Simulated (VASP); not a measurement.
# Core-hole spectrum of Li2O, part 2 of 2

Aim: an X-ray absorption edge of Li2O by the supercell core-hole method. The cell has space group Fm-3m. The start is a cell from a database of measured crystal structures.

VASP 6.6.1, plane waves and PAW; the level of theory is named at each step.

So far. Step 2 (Supercell without a hole): The run ends at a pressure of 0.67 GPa, with forces up to 9.2e-4 eV/Å. Step 3 (K edge, Wyckoff site O a, full hole): The smoothed xx curve reaches a tenth of its top at about 522 eV.

### Step 4. K edge, Wyckoff site O a, no hole

This step: supercell core-hole method, PBE, no hole; plane waves and PAW (O, O, Li_sv) (VASP 6.6.1).

With CLZ = 0 the final states feel no hole, which shows what the hole does. NBANDS covers the range above the edge.

INCAR reads:

```
SYSTEM = Li2O
PREC = Accurate
ENCUT = 500
EDIFF = 1E-06
NELM = 100
ISMEAR = 0
SIGMA = 0.05
LREAL = .FALSE.
ALGO = Normal
GGA = PE
NBANDS = 120
LWAVE = .FALSE.
LCHARG = .FALSE.
KPAR = 2
ICORELEVEL = 2
CLNT = 1
CLN = 1
CLL = 0
CLZ = 0
CH_LSPEC = .TRUE.
CH_NEDOS = 1500
CH_SIGMA = 0.5
```

POSCAR reads:

```
Li2O
1.0
   -2.3050000000     -2.3050000000     -4.6100000000
   -2.3050000000     -2.3050000000      4.6100000000
   -2.3050000000      4.6100000000      2.3050000000
O O Li
1 5 12
Direct
    0.6666666667      0.0000000000      0.3333333333
    0.5000000000      0.5000000000      0.0000000000
    0.0000000000      0.0000000000      0.0000000000
    0.8333333333      0.5000000000      0.6666666667
    0.3333333333      0.0000000000      0.6666666667
    0.1666666667      0.5000000000      0.3333333333
    0.5416666667      0.6250000000      0.3333333333
    0.3750000000      0.1250000000      0.0000000000
    0.8750000000      0.6250000000      0.0000000000
    0.7083333333      0.1250000000      0.6666666667
    0.2083333333      0.6250000000      0.6666666667
    0.0416666667      0.1250000000      0.3333333333
    0.2916666667      0.8750000000      0.3333333333
    0.1250000000      0.3750000000      0.0000000000
    0.6250000000      0.8750000000      0.0000000000
    0.4583333333      0.3750000000      0.6666666667
    0.9583333333      0.8750000000      0.6666666667
    0.7916666667      0.3750000000      0.3333333333
```

KPOINTS reads:

```
Automatic mesh
0
Gamma
3 3 3
0 0 0
```

Potentials, in the order of the species: O, O and Li_sv (PBE family, release 64).

The run is started by

```console
> mpirun -np 8 vasp_std
```

The log of the run:

```text
[banner, memory and clock lines left out]
running    8 mpi-ranks, on    1 nodes
 distrk:  each k-point on    4 cores,    2 groups
 distr:  one band on    1 cores,    4 groups

 POSCAR found type information on POSCAR O O Li
 POSCAR found :  3 types and      18 ions
 [... a notice as in an earlier step ...]

 [... a notice as in an earlier step ...]

 LDA part: xc-table for (Slater+PW92), standard interpolation
 POSCAR, INCAR and KPOINTS ok, starting setup
 FFT: planning ... GRIDC
 FFT: planning ... GRID_SOFT
 FFT: planning ... GRID
 WAVECAR not read
 entering main loop
       N       E                     dE             d eps       ncg     rms          rms(c)
DAV:   1     0.563552769308E+03    0.56355E+03   -0.23324E+04  2400   0.665E+02
DAV:   2    -0.253769704899E+02   -0.58893E+03   -0.54628E+03  2632   0.216E+02
DAV:   3    -0.924147749406E+02   -0.67038E+02   -0.63874E+02  4240   0.556E+01
DAV:   4    -0.966496847582E+02   -0.42349E+01   -0.41954E+01  3040   0.144E+01
DAV:   5    -0.967539151058E+02   -0.10423E+00   -0.10409E+00  3384   0.246E+00    0.183E+01
DAV:   6    -0.861993637238E+02    0.10555E+02   -0.83147E+00  2864   0.991E+00    0.655E+00
DAV:   7    -0.861058990753E+02    0.93465E-01   -0.10539E+00  3200   0.224E+00    0.394E+00
DAV:   8    -0.861127160495E+02   -0.68170E-02   -0.56017E-01  3144   0.194E+00    0.188E+00
DAV:   9    -0.860771150993E+02    0.35601E-01   -0.42706E-02  2880   0.629E-01    0.448E-01
DAV:  10    -0.860780483039E+02   -0.93320E-03   -0.51575E-03  3184   0.189E-01    0.157E-01
DAV:  11    -0.860778669313E+02    0.18137E-03   -0.26346E-04  2944   0.573E-02    0.330E-02
DAV:  12    -0.860778910942E+02   -0.24163E-04   -0.73844E-05  3176   0.253E-02    0.235E-02
DAV:  13    -0.860778856648E+02    0.54294E-05   -0.24784E-05  2880   0.140E-02    0.512E-03
DAV:  14    -0.860778851359E+02    0.52889E-06   -0.42485E-07  2256   0.207E-03
   1 F= -.86077885E+02 E0= -.86077885E+02  d E =-.280324E-29
 Starting Core_Hole_Spec
 Ending Core_Hole_Spec
```

Elapsed: 15 s, on 8 MPI ranks of Intel Xeon 6975P-C (Granite Rapids), shared host; peak memory 1.5 GiB.

From OUTCAR (step 4):

```text
 Found     10 irreducible k-points:

   NELECT =      72.0000    total number of electrons

 the core state eigenenergies are
   1-  1s   -501.5699
   2-  1s   -501.5699
   3-  1s   -501.5699
   4-  1s   -501.5699
   5-  1s   -501.5699
   6-  1s   -501.5698
   7-
   8-
   9-
  10-
  11-
  12-
  13-
  14-
  15-
  16-
  17-
  18-

 E-fermi :   1.7695

 k-point     1 :       0.0000    0.0000    0.0000
  band No.  band energies     occupation
    ...
     32       0.9262      2.00000
     33       0.9262      2.00000
     34       1.3749      2.00000
     35       1.3749      2.00000
     36       1.3749      2.00000
     37       6.7047      0.00000
     38       8.7415      0.00000
     39       8.7415      0.00000
     40       8.9281      0.00000
     41       8.9281      0.00000
    ...

 k-point     2 :       0.3333    0.0000   -0.0000
  band No.  band energies     occupation
    ...
     32       0.5172      2.00000
     33       0.6759      2.00000
     34       0.8687      2.00000
     35       1.0348      2.00000
     36       1.2546      2.00000
     37       7.5187      0.00000
     38       8.2449      0.00000
     39       8.3826      0.00000
     40       8.6994      0.00000
     41       8.8400      0.00000
    ...

  Total        0.5710882      0.5710882      0.5713745      0.0022749     -0.0007655     -0.0007655
  in kB        6.2261524      6.2261524      6.2292734      0.0248014     -0.0083452     -0.0083457
  external PRESSURE =       6.2271928 kB  Pullay stress =       0.0000000 kB

 POSITION                                       TOTAL-FORCE (eV/Angst)
 -----------------------------------------------------------------------------------
     -2.30500     -0.00000     -2.30500        -0.000000     -0.000000     -0.000000
     -2.30500     -2.30500      0.00000        -0.000002      0.000002     -0.000000
      0.00000      0.00000      0.00000        -0.000001      0.000001     -0.000000
     -4.61000      0.00000      0.00000         0.000002     -0.000002     -0.000000
     -2.30500      2.30500      0.00000         0.000001     -0.000001     -0.000000
     -2.30500     -0.00000      2.30500        -0.000000     -0.000000     -0.000000
     -3.45750     -1.15250      1.15250         0.000456      0.000456     -0.000514
     -1.15250     -1.15250     -1.15250         0.000456      0.000455     -0.000513
     -3.45750     -3.45750     -1.15250         0.000456      0.000456     -0.000514
     -3.45750      1.15250     -1.15250         0.000455      0.000456     -0.000513
     -3.45750      1.15250      3.45750         0.000456      0.000456     -0.000514
     -1.15250      1.15250      1.15250         0.000456      0.000456     -0.000514
     -3.45750     -1.15250      3.45750        -0.000456     -0.000456      0.000514
     -1.15250     -1.15250      1.15250        -0.000456     -0.000456      0.000514
     -3.45750     -3.45750      1.15250        -0.000455     -0.000456      0.000513
     -3.45750      1.15250      1.15250        -0.000456     -0.000456      0.000514
     -5.76250     -1.15250      1.15250        -0.000456     -0.000455      0.000513
     -3.45750     -1.15250     -1.15250        -0.000456     -0.000456      0.000514
 -----------------------------------------------------------------------------------
    total drift:                                0.000000     -0.000002     -0.000001

  FREE ENERGIE OF THE ION-ELECTRON SYSTEM (eV)
  ---------------------------------------------------
  free  energy   TOTEN  =       -86.0778851359 eV

  energy  without entropy=      -86.0778851359  energy(sigma->0) =      -86.07788514

[... 9 parts as in an earlier step ...]

[... 4 further parts left out ...]
```

Numbers from this step:

| Item | Value |
| --- | --- |
| free energy (TOTEN) | -86.0779 eV |
| Fermi energy | 1.770 eV |
| pressure | 0.6227 GPa |

The imaginary dielectric function times 10^5 has structure finer than the step of the table below, so its rows give means over 1 eV, whole bins alone (the curve runs from 518 to 563 eV). Peaks (eV: height): xx 523.5: 33.0, 529.7: 77.1, 539.1: 22.3, 542.6: 41.0; zz 523.4: 32.4, 529.6: 75.0, 538.9: 21.0, 542.6: 42.1, 550.4: 16.2.

Smoothed further by a Gaussian, to a width of roughly 1 to 1.2 eV in all; heights scale with one over the cell volume; the energy axis is the program's own, and the fall at its high end is where NBANDS ends. Imaginary dielectric function times 10^5 against photon energy; means over each step:

```tsv
photon energy (eV)	xx	zz
519	0	0
520	0.0220	0.0308
521	1.17	1.25
522	8.98	8.64
523	25.9	26.5
524	25.9	25.4
525	8.79	9.21
526	3.72	3.31
527	12.0	12.7
528	24.8	23.1
529	58.4	60.5
530	69.6	68.4
531	26.5	26.8
532	5.68	5.09
533	7.36	8.33
534	10.5	10.1
535	8.92	8.45
536	7.39	8.16
537	5.20	4.75
538	11.6	11.6
539	20.7	20.0
540	11.5	13.3
541	10.5	9.63
542	28.6	27.2
543	34.4	36.1
544	13.8	13.8
545	6.01	5.61
546	8.14	8.38
547	7.80	7.02
548	7.75	7.39
549	8.14	8.03
550	11.2	13.4
551	10.9	10.6
552	5.01	3.13
553	0.665	0.419
554	0.0265	0.00876
555	4.6e-4	8.7e-5
```

The smoothed xx curve reaches a tenth of its top at about 522 eV.

### Step 5. Summary

This step: supercell core-hole method, PBE; plane waves and PAW (VASP 6.6.1).

Derived from the runs above.

Core-hole runs:

```tsv
site	hole	cost (core minutes)
O a	full hole	2.32
O a	no hole	2.03
```

### Step 6. What came out

| Quantity | Value |
| --- | --- |
| K edge of O a, full hole | xx reaches a tenth of its top at 521.66 eV on the program's axis; share within the next 5 eV of the next 20 eV: 26 % |
| K edge of O a, no hole | xx reaches a tenth of its top at 521.93 eV on the program's axis; share within the next 5 eV of the next 20 eV: 20 % |

**Reading.** The O K edge, for light polarised along x, reaches a tenth of its top at 521.66 eV on the program's axis. That mark passes over any weaker pre-edge, and only dipole transitions enter. In the charged run (full hole) weight just under or at the onset may be a state bound to the hole or the highest filled band counted as a final state; this wasn't checked, so onset and share of that run are in doubt. Share of the first 20 eV of absorption, for light polarised along x, that lies within 5 eV of each run's own onset: 20 % with no hole and 26 % with full hole. One site of the element was run (Wyckoff letter a). With 18 atoms and a 3×3×3 mesh the peak shapes still carry the imprint of the mesh, and the holes are close enough to feel one another. The fall at the high end is where NBANDS ends. The other core electrons stay frozen, so neither the program's energy axis nor the change of TOTEN is an excitation energy; spectra are aligned at the onset when set beside measurement. Not tabulated here, as repeats of values shown or as unfit to read for their mesh, reference level or band range: gaps (K edge, supercell without a hole); pressures of a box with vacuum or a charge (K edge).

[Lines on the potential files, build, host, timing and source positions are cut from VASP's logs without a mark.]

[Logs are printed without paths, hosts, clocks, repeated set-up lines and the standing remarks that a program may print on its own settings, such as how far it seeks lower states.]

[Hosts, paths, dates, database ids (printed as entryN), source tags and the programs' standing remarks are cut or masked in the printed files.]
